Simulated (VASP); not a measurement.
# Mo: convergence, band structure

Mo, Im-3m (no. 229), 1 atom in the cell. PBE; PAW potentials Mo_sv (PBE set). VASP 6.6.1.

Wanted: band energies at the path's corners within 0.02 eV.

What the run is for: bands; Accuracy asked: standard; Route: KPOINTS_OPT.

Band energies at the path's corners: counted from the Fermi level of the mesh, whose own shifts they hold.

POSCAR:
```
Mo
1.0
   -1.5838089719      1.5838089719      1.5838089719
    1.5838089719     -1.5838089719      1.5838089719
    1.5838089719      1.5838089719     -1.5838089719
Mo
1
Direct
    0.0000000000      0.0000000000      0.0000000000
```

The series start from Plane-wave cutoff (eV): 280; Smearing width (eV): 0.1; k-point mesh: 13 × 13 × 13; Electronic threshold (eV): 1e-6; Precision mode (PREC): Accurate; Bands in all (NBANDS): 21; Aspherical gradient terms in the spheres (LASPH): yes; Highest l that the mixer handles (LMAXMIX): 4. Each series keeps the choices made before it, and each single choice may use up half of a tolerance.

## Plane-wave cutoff (eV)

| Plane-wave cutoff (eV) | Band energies at the path's corners, largest deviation (eV) | Time (s) |
|---|---|---|
| 200 | 0.112 | 6.6 |
| 240 | 0.007 | 8.0 |
| 280 | 0.004 | 9.0 |
| 320 | 0.004 | 9.4 |
| 390 | 0.001 | 18 |
| 490 (reference) | 0.000 | 24 |

Chosen: 240, the loosest value from which every tighter one stays within half of the tolerance.

## Smearing width (eV)

| Smearing width (eV) | Band energies at the path's corners, largest deviation (eV) | Time (s) |
|---|---|---|
| 0.4 | 0.069 | 8.0 |
| 0.3 | 0.044 | 10 |
| 0.2 | 0.029 | 8.3 |
| 0.15 | 0.023 | 7.9 |
| 0.1 | 0.013 | 8.0 |
| 0.05 (reference) | 0.000 | 7.7 |

Chosen: 0.05; the next looser run is off by more than half of the tolerance, so convergence isn't shown beyond this value.

These runs use the 13 × 13 × 13 mesh.

## k-point mesh

| k-point mesh | Band energies at the path's corners, largest deviation (eV) | Time (s) |
|---|---|---|
| 5 × 5 × 5 | 0.200 | 4.2 |
| 7 × 7 × 7 | 0.057 | 4.5 |
| 9 × 9 × 9 | 0.100 | 5.6 |
| 11 × 11 × 11 | 0.164 | 7.2 |
| 13 × 13 × 13 | 0.120 | 7.7 |
| 16 × 16 × 16 | 0.044 | 9.6 |
| 19 × 19 × 19 (reference) | 0.000 | 14 |

Chosen: 19 × 19 × 19; the next looser run is off by more than half of the tolerance, so convergence isn't shown beyond this value.

## Electronic threshold (eV)

| Electronic threshold (eV) | Band energies at the path's corners, largest deviation (eV) | Time (s) |
|---|---|---|
| 0.001 | 0.001 | 12 |
| 0.0001 | 0.001 | 13 |
| 1e-5 | 0.000 | 13 |
| 1e-6 | 0.000 | 14 |
| 1e-7 (reference) | 0.000 | 15 |

Chosen: 0.001.

## Precision mode (PREC)

| Precision mode (PREC) | Band energies at the path's corners, largest deviation (eV) | Time (s) |
|---|---|---|
| SingleN | 0.018 | 8.0 |
| Normal | 0.003 | 8.5 |
| Accurate (reference) | 0.000 | 12 |

Chosen: Normal.

## Bands in all (NBANDS)

| Bands in all (NBANDS) | Band energies at the path's corners, largest deviation (eV) | Time (s) |
|---|---|---|
| 12 | 0.000 | 4.9 |
| 13 | 0.000 | 5.8 |
| 14 | 0.000 | 6.9 |
| 16 | 0.000 | 7.1 |
| 21 | 0.000 | 8.5 |
| 31 (reference) | 0.000 | 12 |

Chosen: 12.

## Aspherical gradient terms in the spheres (LASPH)

| Aspherical gradient terms in the spheres (LASPH) | Band energies at the path's corners, largest deviation (eV) | Time (s) |
|---|---|---|
| no | 0.004 | 4.3 |
| yes (reference) | 0.000 | 4.9 |

Chosen: no.

## Highest l that the mixer handles (LMAXMIX)

| Highest l that the mixer handles (LMAXMIX) | Band energies at the path's corners, largest deviation (eV) | Time (s) |
|---|---|---|
| 2 | 0.000 | 5.4 |
| 4 | 0.000 | 4.3 |
| 6 (reference) | 0.000 | 4.4 |

Chosen: 2.

## All choices together

| Input | Band energies at the path's corners, largest deviation (eV) | Time (s) |
|---|---|---|
| the program's defaults (naive) | 0.037 | 2.4 |
| chosen settings | 0.011 | 5.4 |
| reference settings throughout | 0.000 | 75 |

The chosen settings stay within the tolerance of the reference run, but the reference itself isn't shown to be converged in: Smearing width (eV), k-point mesh.

## The input

INCAR:
```
SYSTEM = Mo
GGA      = PE             ! functional
ISMEAR   = 1              ! smearing method
SIGMA    = 0.05           ! smearing width, eV
LWAVE    = .False.        ! write WAVECAR
LCHARG   = .False.        ! write CHGCAR
NBANDS   = 12             ! bands
PREC     = Normal         ! precision mode
LASPH    = .False.        ! aspherical terms in the spheres
LREAL    = .False.        ! projectors in reciprocal space
ALGO     = Normal         ! electronic algorithm
EDIFF    = 0.001          ! SCF threshold, eV
NELM     = 120            ! most SCF steps
GGA_COMPAT= .False.      
ENCUT    = 240            ! plane-wave cutoff, eV
LMAXMIX  = 2              ! l up to which the mixer works
```

KPOINTS:
```
Automatic mesh
0
Gamma
  19 19 19
  0 0 0
```

KPOINTS_OPT:
```
path GHNGPH,PN
12
line-mode
reciprocal
 0.0000000000  0.0000000000  0.0000000000  G
 0.5000000000 -0.5000000000  0.5000000000  H

 0.5000000000 -0.5000000000  0.5000000000  H
 0.0000000000  0.0000000000  0.5000000000  N

 0.0000000000  0.0000000000  0.5000000000  N
 0.0000000000  0.0000000000  0.0000000000  G

 0.0000000000  0.0000000000  0.0000000000  G
 0.2500000000  0.2500000000  0.2500000000  P

 0.2500000000  0.2500000000  0.2500000000  P
 0.5000000000 -0.5000000000  0.5000000000  H

 0.2500000000  0.2500000000  0.2500000000  P
 0.0000000000  0.0000000000  0.5000000000  N
```

Commands:
```
cat potpaw_PBE.64/Mo_sv/POTCAR > POTCAR
mpirun -np 1 vasp_std > vasp.out
```

The chosen input took VASP 6.6.1 5.4 s on 1 core (Intel Xeon Platinum 8259CL @ 2.50GHz (Skylake/Cascade Lake)), a shared host.

## An input that fails: fixed density asked without a density file (and a path of k points in place of the mesh)

VASP's message: ERROR: charge density could not be read from file CHGCAR for ICHARG>10.

Changes against the starting input:
```
- NELM = 120
+ NELM = 64
+ ICHARG = 11
```
